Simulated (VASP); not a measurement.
# MnRh (Pm-3m) in VASP: a series of runs

MnRh is run at these levels: PBEsol; tasks: single point.

Program: VASP 6.6.1. These are calculated values, not measurements. Logs are shortened: lines on timing, memory, paths and dates and some standing lists are left out, and cuts for length are marked.

## 1. The cell of the first run

The structure is cubic, space group Pm-3m (No. 221). The conventional cell has a = 3.048 Å, b = 3.048 Å, c = 3.048 Å, α = 90.00°, β = 90.00°, γ = 90.00°. Mn (site symmetry m-3m) has 8 Rh at 2.64 Å and 6 Mn at 3.05 Å within 3.5 Å. Rh (site symmetry m-3m) has 8 Mn at 2.64 Å and 6 Rh at 3.05 Å within 3.5 Å.

## 2. Single point, PBEsol, collinear spin, ferromagnetic start (14.17 Å³/atom)

The input, INCAR:

```
SYSTEM = MnRh
PREC = Accurate
ENCUT = 520
EDIFF = 1E-6
ISMEAR = 0
SIGMA = 0.15
LREAL = .FALSE.
LASPH = .TRUE.
NELM = 150
ALGO = Fast
ISIF = 2
LWAVE = .FALSE.
LCHARG = .TRUE.
ISPIN = 2
MAGMOM = 2.8 0.8
LORBIT = 11
NUPDOWN = 3.6
LMAXMIX = 4
GGA = PS
LELF = .TRUE.
LVHAR = .TRUE.
NBANDS = 25
```

The input, KPOINTS:

```
regular mesh
0
G
  16 16 16
  0 0 0
```

The input, POSCAR:

```
MnRh
1.0
    3.0484718673      0.0000000000      0.0000000000
    0.0000000000      3.0484718673      0.0000000000
    0.0000000000      0.0000000000      3.0484718673
Mn Rh
1 1
Direct
    0.0000000000      0.0000000000      0.0000000000
    0.5000000000      0.5000000000      0.5000000000
```

Potentials or basis: VASP PAW PBE potentials, release 64 (Mn_pv, Rh_pv).

The run is started by

```bash
$ cat potpaw_PBE.64/Mn_pv/POTCAR potpaw_PBE.64/Rh_pv/POTCAR > POTCAR
$ mpirun -np 1 vasp_std > vasp.out
```

OUTCAR:

```text
SYSTEM = MnRh
   PREC = Accurate
   ENCUT = 520
   EDIFF = 1E-6
   ISMEAR = 0
   LREAL = .FALSE.
   LASPH = .TRUE.
   NELM = 150
   ISIF = 2
   ISPIN = 2
   LORBIT = 11
   NUPDOWN = 3.6
   GGA = PS

 ion  position               nearest neighbor table
   1  0.000  0.000  0.000-   2 2.64   2 2.64   2 2.64   2 2.64   2 2.64   2 2.64   2 2.64   2 2.64

   2  0.500  0.500  0.500-   1 2.64   1 2.64   1 2.64   1 2.64   1 2.64   1 2.64   1 2.64   1 2.64

  LATTYP: Found a simple cubic cell.
 ALAT       =     3.0484718673

  Lattice vectors:

 A1 = (   3.0484718673,   0.0000000000,   0.0000000000)
 A2 = (   0.0000000000,   3.0484718673,   0.0000000000)
 A3 = (   0.0000000000,   0.0000000000,   3.0484718673)

Analysis of symmetry for initial positions (statically):
=====================================================================
 Subroutine PRICEL returns:
 Original cell was already a primitive cell.

 Routine SETGRP: Setting up the symmetry group for a
 simple cubic supercell.

 Subroutine GETGRP returns: Found 48 space group operations
 (whereof 48 operations were pure point group operations)
 out of a pool of 48 trial point group operations.

The static configuration has the point symmetry O_h .

Analysis of symmetry for dynamics (positions and initial velocities):
=====================================================================
 Subroutine PRICEL returns:
 Original cell was already a primitive cell.

 Routine SETGRP: Setting up the symmetry group for a
 simple cubic supercell.

 Subroutine GETGRP returns: Found 48 space group operations
 (whereof 48 operations were pure point group operations)
 out of a pool of 48 trial point group operations.

The dynamic configuration has the point symmetry O_h .

Analysis of structural, dynamic, and magnetic symmetry:
=====================================================================
 Subroutine PRICEL returns:
 Original cell was already a primitive cell.

 Routine SETGRP: Setting up the symmetry group for a
 simple cubic supercell.

 Subroutine GETGRP returns: Found 48 space group operations
 (whereof 48 operations were pure point group operations)
 out of a pool of 48 trial point group operations.

The overall configuration has the point symmetry O_h .

 Subroutine INISYM returns: Found 48 space group operations
 (whereof 48 operations are pure point group operations),
 and found     1 'primitive' translations

----------------------------------------------------------------------------------------

                                     Primitive cell

  volume of cell :      28.3300

  direct lattice vectors                    reciprocal lattice vectors
     3.048471867  0.000000000  0.000000000     0.328033206  0.000000000  0.000000000
     0.000000000  3.048471867  0.000000000     0.000000000  0.328033206  0.000000000
     0.000000000  0.000000000  3.048471867     0.000000000  0.000000000  0.328033206

  length of vectors
     3.048471867  3.048471867  3.048471867     0.328033206  0.328033206  0.328033206

  position of ions in fractional coordinates (direct lattice)
     0.000000000  0.000000000  0.000000000
     0.500000000  0.500000000  0.500000000

  ion indices of the primitive-cell ions
   primitive index   ion index
                 1           1
                 2           2

----------------------------------------------------------------------------------------

 KPOINTS: regular mesh

Automatic generation of k-mesh.
 Grid dimensions read from file:
 generate k-points for:   16   16   16

 Generating k-lattice:

  Cartesian coordinates                     Fractional coordinates (reciprocal lattice)
     0.020502075  0.000000000  0.000000000     0.062500000  0.000000000  0.000000000
     0.000000000  0.020502075  0.000000000     0.000000000  0.062500000  0.000000000
     0.000000000  0.000000000  0.020502075     0.000000000  0.000000000  0.062500000

  Length of vectors
     0.020502075  0.020502075  0.020502075

  Shift w.r.t. Gamma in fractional coordinates (k-lattice)
     0.000000000  0.000000000  0.000000000

 Subroutine IBZKPT returns following result:
 ===========================================

 Found    165 irreducible k-points:

 Following reciprocal coordinates:
            Coordinates               Weight
  0.000000  0.000000  0.000000      1.000000
  0.062500  0.000000  0.000000      6.000000
  0.125000  0.000000  0.000000      6.000000
  0.187500  0.000000  0.000000      6.000000
  0.250000  0.000000  0.000000      6.000000
  0.312500  0.000000  0.000000      6.000000
[... 16 lines left out ...]
  0.437500  0.125000  0.000000     24.000000
  0.500000  0.125000  0.000000     12.000000
 [... further k-points ...]
   k-points           NKPTS =    165   k-points in BZ     NKDIM =    165   number of bands    NBANDS=     25
   number of dos      NEDOS =    301   number of ions     NIONS =      2
   total plane-waves  NPLWV =  13824
   dimension x,y,z NGX =    24 NGY =   24 NGZ =   24
   dimension x,y,z NGXF=    48 NGYF=   48 NGZF=   48
   ions per type =               1   1
   NGX,Y,Z   is equivalent  to a cutoff of  13.09, 13.09, 13.09 a.u.
   NGXF,Y,Z  is equivalent  to a cutoff of  26.18, 26.18, 26.18 a.u.
 SYSTEM =  MnRh
   PREC   = accura    normal or accurate (medium, high low for compatibility)
   ISTART =      0    job   : 0-new  1-cont  2-samecut
   ICHARG =      2    charge: 1-file 2-atom 10-const
   ISPIN  =      2    spin polarized calculation?
   LNONCOLLINEAR =      F non collinear calculations
   LSORBIT =      F    spin-orbit coupling
   LASPH  =      T    aspherical Exc in radial PAW
   ENCUT  =  520.0 eV  38.22 Ry    6.18 a.u.   5.67  5.67  5.67*2*pi/ulx,y,z
   NELM   =    150;   NELMIN=  2; NELMDL= -5     # of ELM steps
   EDIFF  = 0.1E-05   stopping-criterion for ELM
   LREAL  =      F    real-space projection
   EDIFFG = 0.1E-04   stopping-criterion for IOM
   NSW    =      0    number of steps for IOM
   IBRION =     -1    ionic relax: 0-MD 1-quasi-New 2-CG
   NFREE  =      0    steps in history (QN), initial steepest desc. (CG)
   ISIF   =      2    stress and relaxation
   ISYM   =      2    0-nonsym 1-usesym 2-fastsym
   POTIM  = 0.5000    time-step for ionic-motion
   TEBEG  =    0.0;   TEEND  =   0.0 temperature during run
   PSTRESS=    0.0 pullay stress
   NELECT =      28.0000    total number of electrons
   NUPDOWN=       3.6000    fix difference up-down
   EMIN   =  10.00;   EMAX   =-10.00  energy-range for DOS
   EFERMI =   0.00;   METHOD = LEGACY
   ISMEAR =     0;   SIGMA  =   0.15  broadening in eV -4-tet -1-fermi 0-gaus
   EFERMI_NEDOS =   21; number of points for ismear=-14 and -15
   IALGO  =     68    algorithm
   IMIX   =      4    mixing-type and parameters
     AMIX     =   0.40;   BMIX     =  1.00
     AMIX_MAG =   1.60;   BMIX_MAG =  1.00
  volume/ion in A,a.u.               =      14.17        95.59
  Fermi-wavevector in a.u.,A,eV,Ry     =   1.630717  3.081609 36.181137  2.659239
  Thomas-Fermi vector in A             =   2.722972
   LORBIT       =     11    0 simple, 1 ext, 2 COOP (PROOUT), +10 PAW based schemes
   GGA     = PS    functional components
   LHFCALC =     F    Hartree Fock is set to
   AEXX    =    0.0000 exact exchange contribution
   IVDW    =     0    specifies the selected vdW correction
   LEPSILON=     F    determine dielectric tensor
   LRPA    =     F    only Hartree local field effects (RPA)
 spin polarized calculation
 RMM-DIIS sequential band-by-band and
 Gauss-broadening in eV      SIGMA  =   0.15
  energy-cutoff  :      520.00
  volume of cell :       28.33
 maximum number of plane-waves:       777
 NGX is ok and might be reduce to    24
   NGX = 11   NGY = 11   NGZ = 11

 number of electron      28.0000020 magnetization       3.6000008

 Free energy of the ion-electron system (eV)
  ---------------------------------------------------
  ext. energy  EPLUGINS =         0.00000000
  ---------------------------------------------------
  free energy    TOTEN  =       -17.82359665 eV

  energy without entropy =      -17.78907734  energy(sigma->0) =      -17.80633700

 E-fermi :   9.8240     XC(G=0): -13.2555

 val. band max:        9.8122790608   @ k =   0.4375   0.3750   0.3750
 cond. band min:       9.1534207144   @ k =   0.5000   0.2500   0.1250
 fundamental gap:     -0.6588583464
 Fermi energy:         9.1426214525

 spin component 1

 k-point     1 :       0.0000    0.0000    0.0000
  band No.  band energies     occupation
      1     -40.1837      1.00000
      2     -40.1837      1.00000
      3     -40.1837      1.00000
      4     -36.9895      1.00000
      5     -36.9895      1.00000
      6     -36.9895      1.00000
[... 17 lines left out ...]
     24      28.8760      0.00000
     25      28.8762      0.00000

 k-point     2 :       0.0625    0.0000    0.0000
  band No.  band energies     occupation
      1     -40.1851      1.00000
      2     -40.1833      1.00000
      3     -40.1833      1.00000
      4     -36.9940      1.00000
      5     -36.9895      1.00000
      6     -36.9895      1.00000
[... 17 lines left out ...]
     24      28.8225      0.00000
     25      28.9437      0.00000

 k-point     3 :       0.1250    0.0000    0.0000
  band No.  band energies     occupation
      1     -40.1892      1.00000
      2     -40.1821      1.00000
      3     -40.1821      1.00000
      4     -37.0066      1.00000
      5     -36.9896      1.00000
      6     -36.9896      1.00000
[... 552 lines left out ...]
 k-point    23 :       0.4375    0.1250    0.0000
  band No.  band energies     occupation
      1     -40.2211      1.00000
      2     -40.1819      1.00000
      3     -40.1729      1.00000
      4     -37.0973      1.00000
      5     -37.0032      1.00000
      6     -36.9891      1.00000
[... 17 lines left out ...]
     24      27.0235      0.00000
     25      28.1322      0.00000

 k-point    24 :       0.5000    0.1250    0.0000
  band No.  band energies     occupation
      1     -40.2226      1.00000
      2     -40.1816      1.00000
      3     -40.1725      1.00000
      4     -37.1014      1.00000
      5     -37.0031      1.00000
      6     -36.9890      1.00000
[... 17 lines left out ...]
     24      27.0511      0.00000
     25      28.2036      0.00000

 [... further k-points ...]

 spin component 2

 k-point     1 :       0.0000    0.0000    0.0000
  band No.  band energies     occupation
      1     -36.8958      1.00000
      2     -36.8958      1.00000
      3     -36.8958      1.00000
      4     -36.5396      1.00000
      5     -36.5396      1.00000
      6     -36.5396      1.00000
[... 17 lines left out ...]
     24      28.9822      0.00000
     25      28.9822      0.00000

 k-point     2 :       0.0625    0.0000    0.0000
  band No.  band energies     occupation
      1     -36.8959      1.00000
      2     -36.8923      1.00000
      3     -36.8923      1.00000
      4     -36.5458      1.00000
      5     -36.5427      1.00000
      6     -36.5427      1.00000
[... 17 lines left out ...]
     24      28.9281      0.00000
     25      29.0582      0.00000

 k-point     3 :       0.1250    0.0000    0.0000
  band No.  band energies     occupation
      1     -36.8960      1.00000
      2     -36.8822      1.00000
      3     -36.8822      1.00000
      4     -36.5635      1.00000
      5     -36.5517      1.00000
      6     -36.5517      1.00000
[... 552 lines left out ...]
 k-point    23 :       0.4375    0.1250    0.0000
  band No.  band energies     occupation
      1     -36.9116      1.00000
      2     -36.8317      1.00000
      3     -36.7626      1.00000
      4     -36.6752      1.00000
      5     -36.6608      1.00000
      6     -36.6196      1.00000
[... 17 lines left out ...]
     24      27.3838      0.00000
     25      28.7196      0.00000

 k-point    24 :       0.5000    0.1250    0.0000
  band No.  band energies     occupation
      1     -36.9054      1.00000
      2     -36.8427      1.00000
      3     -36.7517      1.00000
      4     -36.6714      1.00000
      5     -36.6539      1.00000
      6     -36.6419      1.00000
[... 17 lines left out ...]
     24      27.3667      0.00000
     25      28.8945      0.00000

 [... further k-points ...]

------------------------ aborting loop because EDIFF is reached ----------------------------------------

  FORCE on cell =-STRESS in cart. coord.  units (eV):
  Direction    XX          YY          ZZ          XY          YZ          ZX
  --------------------------------------------------------------------------------------
  -------------------------------------------------------------------------------------
  Total       -2.3540402     -2.3540402     -2.3540402      0.0000000      0.0000000     -0.0000000
  in kB     -133.1305967   -133.1305967   -133.1305967      0.0000000      0.0000000     -0.0000000
  external PRESSURE =    -133.1305967 kB  Pullay stress =       0.0000000 kB

 VOLUME and BASIS-vectors are now :
 -----------------------------------------------------------------------------
  energy-cutoff  :      520.00
  volume of cell :       28.33
      direct lattice vectors                 reciprocal lattice vectors
     3.048471867  0.000000000  0.000000000     0.328033206  0.000000000  0.000000000
     0.000000000  3.048471867  0.000000000     0.000000000  0.328033206  0.000000000
     0.000000000  0.000000000  3.048471867     0.000000000  0.000000000  0.328033206

 POSITION                                       TOTAL-FORCE (eV/Angst)
 -----------------------------------------------------------------------------------
      0.00000      0.00000      0.00000         0.000000      0.000000      0.000000
      1.52424      1.52424      1.52424         0.000000      0.000000      0.000000
 -----------------------------------------------------------------------------------
    total drift:                                0.000000      0.000000     -0.000000

  FREE ENERGIE OF THE ION-ELECTRON SYSTEM (eV)
  ---------------------------------------------------
  free  energy   TOTEN  =       -17.8235966547 eV

  energy  without entropy=      -17.7890773383  energy(sigma->0) =      -17.80633700

 total charge

# of ion       s       p       d       tot
------------------------------------------
    1        0.344   6.275   4.936  11.555
    2        0.384   6.259   7.119  13.763
--------------------------------------------------
tot          0.728  12.535  12.055  25.318

 magnetization (x)

# of ion       s       p       d       tot
------------------------------------------
    1        0.017   0.010   3.259   3.285
    2       -0.020  -0.018   0.279   0.241
--------------------------------------------------
tot         -0.004  -0.008   3.538   3.526
```

Run time: 2.6 min. Hardware: 1 thread of Intel Xeon 8259CL, shared host; peak memory 0.29 GiB.

What came out:

```yaml
Free_energy: -17.8236 eV
Pressure: -13.3 GPa
Net_moment: 3.60 μB per cell
Site_moments: Mn +3.29; Rh +0.24 μB
Valence_electrons_inside_the_program's_atomic_spheres: Mn 11.55; Rh 13.76
```

Caveat: the cell stands under tension; the PAW data sets were made with another functional, which shifts forces and pressure a little; the total moment is fixed, so each spin has its own Fermi level and the state may be an excited one.

(Continued in part 2 of 2.)
